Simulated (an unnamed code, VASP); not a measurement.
# BN in two plane-wave programs, part 2 of 2

One calculation is typed for both programs; each brings its own data sets. How far apart do they land? The cell is taken from a series of runs on this material, whose earlier steps may have relaxed, scaled, displaced or heated it; both programs get it as it stands.

VASP 6.6.1 and the unnamed code.

So far: The starting structure; VASP: zone-centre phonons, LDA.

**3. The unnamed code: zone-centre phonons, LDA**

Level of this step: the unnamed code beside VASP: Kohn-Sham DFT, plane waves, LDA (unnamed code).

The unnamed code runs on its default PAW (the set named soft_2) files.

The same cell, functional (in two slightly different forms) and mesh now go to the unnamed code, which takes its cutoff from its data sets.

The input, input.yaml:

```yaml
crystal:
  lattice:
    - [2.477213239, 0.0024291185, -0.2377066007]
    - [-1.2293043113, 2.1506735867, 0.2377178878]
    - [-0.9330284809, -0.89743348, 3.2824564068]
  atoms:
    - { symbol: B, position: [0.9911239995, 0.9914667125, -0.0060232881] }
    - { symbol: "N", position: [0.6570250005, 0.3244172875, 0.9928282881] }
kpoints:
  mp_grid: { grid: [12, 12, 12] }
hamiltonian:
  xc: lda
scf:
  occupations: { method: fixed }
output:
  eigenvalues: true
phonons:
  method: dfpt
  dielectric: true
  rigid_motions: translations
```

On the command line:

```console
$ dft run input.yaml --threads 2 --pin off --max-ram 5120MiB --backend cpu --events-out ev --progress --plain --runs-dir out
```

Numbers of over 12 decimals in the logs are rounded to 6 here.

Output:

```text
Warning: crystal.symmetry: narrowed to the stabiliser of the run's FFT grids — unitary ops 2 → 1. A phonons.method: dfpt run fills in the rows of the dynamical matrix that it does not solve by its symmetry operations, which is exact only for operations that map its FFT grids onto themselves: filled in by any other, the frequencies could depend on the order in which like atoms are typed, or, by more than the grids' own error, on where the crystal sits among the grids' points. Excluded: 1 operation. The run can therefore solve more perturbations, solve them on more k-points, or both, and cost more. [rest of the remark cut]
Engine: dft, aarch64-unknown-linux-gnu
Pseudopotentials: kind: paw
Pseudopotential: B, paw, valence charge 3, recommended cutoff 420 eV (normal), B.paw
Pseudopotential: N, paw, valence charge 5, recommended cutoff 420 eV (normal), N.paw
Functional definition: SPW92
  exchange = slater_x
  correlation = pw_c
Crystal: 2 atoms, lattice volume = 17.286 Å³
Basis set: ecut = 420 eV, 311 PW (Γ), exchange–correlation on 36×36×48 points (8 copies of the dense FFT grid, shifted against one another)
Bands: 8, of which v1, the nominal top of the filled ones, is band 4 counted from 1 (3 counted from 0)
Symmetry: 2 space group operations
k-points: 868 of 1728 (irreducible under 1 space group operation, time reversal used)
Non-local potential: B, projectors of the file, l = 0: 2, l = 1: 2, l = 2: 1
Non-local potential: N, projectors of the file, l = 0: 2, l = 1: 2, l = 2: 1
PAW form: soft (Blöchl's): semilocal exchange-correlation on the pseudo side does not see the compensation charge
PAW frozen core: B, regenerated for the run's functional, and the local potential with it (the file was generated under x = pbe(κ = 0.804, μ = 0.219515), c = pbe(β = 0.066725))
PAW frozen core: N, regenerated for the run's functional, and the local potential with it (the file was generated under x = pbe(κ = 0.804, μ = 0.219515), c = pbe(β = 0.066725))
PAW one-centre angular grid: B, 110 points (default); XC on 64 Gauss nodes
PAW one-centre angular grid: N, 110 points (default); XC on 64 Gauss nodes
Initial density: superposition of atomic densities (neutral atoms: chi_scale 0, normalization atom), corrected by the library's trained network
Initial wavefunctions: pseudopotential atomic-orbital guess
Functional: x = slater, c = lda
SCF iter   1: F=—  HF=-526.351300 eV  |F-HF|=—  |Δ(HF+E_count)|=         —  Δρ=8.93e-3  dr2=1.26e-2  ethr=1.77e-3  ⟨swp⟩=4.0  Hψ=38775  notcnv=0  defer=1516
preconditioner: auto → none  [insulator: Δε(μ)=3.929 eV  Ē_g=18.596 eV  n_scr=2 (ndim 8)  ℏωp=25.3 eV  f_vac=0.000  ε∞_Penn≈2.8]
SCF iter   2: F=—  HF=-526.348506 eV  |F-HF|=—  |Δ(HF+E_count)|=   2.79e-3  Δρ=4.22e-3  dr2=1.40e-3  ethr=1.58e-4  ⟨swp⟩=2.3  Hψ=16192  notcnv=0  defer=1729
SCF iter   3: F=—  HF=-526.348113 eV  |F-HF|=—  |Δ(HF+E_count)|=   3.94e-4  Δρ=1.60e-3  dr2=1.86e-4  ethr=1.75e-5  ⟨swp⟩=2.1  Hψ=11281  notcnv=0  defer=1729
SCF iter   4: F=—  HF=-526.348075 eV  |F-HF|=—  |Δ(HF+E_count)|=   3.81e-5  Δρ=2.54e-4  dr2=5.44e-6  ethr=2.32e-6  ⟨swp⟩=1.0  Hψ=6944  notcnv=0  defer=919
SCF iter   5: F=—  HF=-526.348074 eV  |F-HF|=—  |Δ(HF+E_count)|=   4.21e-7  Δρ=2.84e-5  dr2=6.33e-8  ethr=6.80e-8  ⟨swp⟩=2.2  Hψ=10234  notcnv=0  defer=3
SCF iter   6: F=—  HF=-526.348074 eV  |F-HF|=—  |Δ(HF+E_count)|=   1.26e-8  Δρ=9.07e-6  dr2=5.31e-9  ethr=7.91e-10  ⟨swp⟩=2.0  Hψ=10413  notcnv=0
SCF iter   7: F=—  HF=-526.348074 eV  |F-HF|=—  |Δ(HF+E_count)|=   2.20e-9  Δρ=2.37e-6  dr2=3.10e-10  ethr=6.63e-11  ⟨swp⟩=2.0  Hψ=9584  notcnv=0
SCF iter   8: F=-526.348074 eV  HF=-526.348074 eV  |F-HF|=3.41e-13  |Δ(HF+E_count)|=  1.36e-10  Δρ=1.04e-7  dr2=9.40e-13  ethr=1.25e-12  ⟨swp⟩=6.5  Hψ=32249  notcnv=0
the search or the solves at the SCF's close seem to have found levels that the self-consistency loop had missed (the run counts 1). By its estimate they hold under 1e-12 electrons; where the run keeps them, the occupations were computed again with them
SCF 1 converged in 8 iterations: F = -526.348074 eV  dr2 = 9.40e-13
  greatest PAW one-centre occupation: 0.793 electrons in one spin orbital (limit 2), on the N atom at site 1 (counted from 0), in its partial waves of l = 0
NSCF: frozen V_eff on 3 k-points
DFPT response loops at Γ: preconditioner auto → none (the input reference at scf.mixing.eps_inf says where Resta's filter doesn't serve); β = 0.50; Broyden in place of MSR1
SCF converged after 8 iterations
Free energy (F): -526.348074 eV
Harris-Foulkes:  -526.348074 eV  (|F-HF|=3.41e-13)
Internal energy: -526.348074 eV  (E = F + TS)
E sigma→0 (E₀):  -526.348074 eV
Fermi energy:    4.866029 eV
--- Per-component energies (eV) ---
  E_band       = -17.778653
  E_kinetic    = 183.793072
  E_local      = -334.335633  (includes V_loc(G=0)·N_el)
  E_nonlocal   = 60.057469
  E_hartree    = 105.509839
  E_xc         = -91.273648
  E_vxc        = -113.825869  (∫ρ·V_xc dr)
  E_paw        = -191.855333  (= ΣΔE_a)
  E_vpaw       = -24.487455  (= ΣTr[D̂ρ^β])
  E_aug_tail   = 0.000094  (compensation charges beyond the density's cutoff)
  E_ewald      = -258.369813
  E_core_change = 0.125878  (= ΣΔE_core)
  E_smearing   = -0.000000  (= −TS)
  E_closure    = 0.000000  (closes the sum)
  Σ components = -526.348074   (vs F -526.348074, Δ=0.00e0)
--- Band table (eV; the first three rows and the last of 868) ---
  k-point 0: bands = ["-12.8497", "0.8430", "3.6048", "3.6049", "10.0331", "16.6127", "16.6130", "18.0910"]
  k-point 1: bands = ["-12.8258", "0.6243", "3.6023", "3.6023", "10.3942", "16.6055", "16.6058", "18.0815"]
  k-point 2: bands = ["-12.7590", "0.0834", "3.5974", "3.5974", "11.3471", "16.5874", "16.5875", "18.0539"]
  k-point 867: bands = ["-9.4387", "-3.9342", "0.6898", "3.5684", "8.8987", "14.9165", "19.1932", "22.8860"]
--- Phonons (Γ-DFPT): 6 representative perturbations + reference, on 868 of 1728 k-points (Σ response iterations 18) ---
  ASR residual: 7.082e-5 → 0.000e0 eV/Å²; symmetrization residual: 2.236e-7 eV/Å²
  The last average, over the group as it would stand without the narrowing to the FFT grids, took up to 2.480e-7 eV/Å² of the zone centre's force constants
  ASR residual per site (eV/Å²): 7.08e-5 2.65e-5
  Γ frequencies (cm⁻¹): 0.00 0.00 0.00 757.95 1386.83 1386.83
  ε∞ (high-frequency dielectric tensor):
        4.929707     0.011139    -0.200982
        0.011139     4.942467     0.116497
       -0.200984     0.116499     2.854485
  ε⁰ (static dielectric tensor: ions relaxed, cell fixed):
        6.676395     0.017959    -0.323462
        0.017959     6.696968     0.187492
       -0.323465     0.187493     3.337106
  ε⁰ − ε∞ (ionic part):
        1.746688     0.006820    -0.122481
        0.006820     1.754500     0.070995
       -0.122481     0.070995     0.482622
  softest optical mode at Γ: 757.95 cm⁻¹; the repairs (sum rule, projections) moved no ω² at Γ by more than (1.37 cm⁻¹)²
  Born effective charges Z* (e; rows j = field, columns β = displacement):
    site 0:
         2.67478    0.01021   -0.18342
         0.01021    2.68648    0.10632
        -0.18344    0.10633    0.78177
    site 1:
        -2.67478   -0.01021    0.18342
        -0.01021   -2.68648   -0.10632
         0.18344   -0.10633   -0.78177
  Z* charge neutrality: 2.093e-5 e pre-enforcement
  k-mesh period / interband length: 29.9 Å / 1.41 Å = 21.19 at k = (-0.5000, -0.5000, -0.5000), direct gap 5.330 eV — 14 or more, which is no proof of convergence
  optical modes at Γ without the LO–TO term, one row a degenerate level:
      ω (cm⁻¹)  modes    IR ((D/Å)²/amu)
        757.95      1             2.1740
       1386.83      1            27.4105
       1386.83      1            27.4107
  optical modes at Γ + LO–TO along q̂ = [1.0000, 0.0000, 0.0000]:
      ω (cm⁻¹)  modes    IR ((D/Å)²/amu)
        758.16      1             2.1761
       1386.83      1            27.4107
       1613.46      1            27.4085
  optical modes at Γ + LO–TO along q̂ = [0.0000, 1.0000, 0.0000]:
      ω (cm⁻¹)  modes    IR ((D/Å)²/amu)
        758.02      1             2.1747
       1386.83      1            27.4106
       1614.16      1            27.4100
  optical modes at Γ + LO–TO along q̂ = [0.0000, 0.0000, 1.0000]:
      ω (cm⁻¹)  modes    IR ((D/Å)²/amu)
        816.25      1             2.1949
       1386.83      1            27.4107
       1392.39      1            27.3896
```

It took 38 s on 2 threads of Arm Neoverse V2, shared host.

Reading the cycles: dr2 is the Hartree energy of the density residual (eV), the measure of convergence; HF is the Harris–Foulkes estimate of the energy, which meets the free energy F at convergence.

**4. Side by side**

Known differences besides the potentials themselves: the two LDA forms differ slightly; fixed occupations in the unnamed code, narrow Gaussian smearing in VASP; the cutoff is 420 eV in the unnamed code and 600 eV in VASP; VASP's log shows a relativistic correction to its local exchange, the unnamed code's none. Total energies have different zeros and are not compared.

Both answers:

```tsv
quantity	unnamed code	VASP	difference
ε∞ xx	4.93	4.95	-0.32 %
ε∞ yy	4.94	4.96	-0.32 %
ε∞ zz	2.85	2.86	-0.18 %
Born charge of B1 (mean of the diagonal) (e)	2.05	2.05	0.00
Born charge of N2 (mean of the diagonal) (e)	-2.05	-2.05	0.00
optical mode 1 (cm⁻¹)	758.0	757.6	+0.04 %
optical mode 2 (cm⁻¹)	1386.8	1384.8	+0.15 %
optical mode 3 (cm⁻¹)	1386.8	1385.1	+0.12 %
```

Modes are paired by rising frequency, not by their patterns, so a pair may set unlike modes beside each other; they are those without the splitting of longitudinal modes.

**5. Results**

| Item | Value |
| --- | --- |
| r.m.s. difference of the optical zone-centre modes, each program's sorted by frequency (zone-centre phonons, LDA) | 1.5 cm⁻¹ |

**Reading.** The r.m.s. difference of the optical zone-centre modes, each program's sorted by frequency is 1.5 cm⁻¹ (zone-centre phonons, LDA). Such differences can come from data sets, numerical settings and the points named under the comparisons, not from the functional's error against experiment.

[Lines on the potential files, build, host, timing and source positions are cut from VASP's logs without a mark.]

[Logs are printed without paths, hosts, clocks, repeated set-up lines and the standing remarks that a program may print on its own settings, such as how far it seeks lower states.]

[Hosts, paths, dates, database ids (printed as entryN), source tags and the programs' standing remarks are cut or masked in the printed files.]

[VASP runs that did not converge can be left out without a line of their own.]
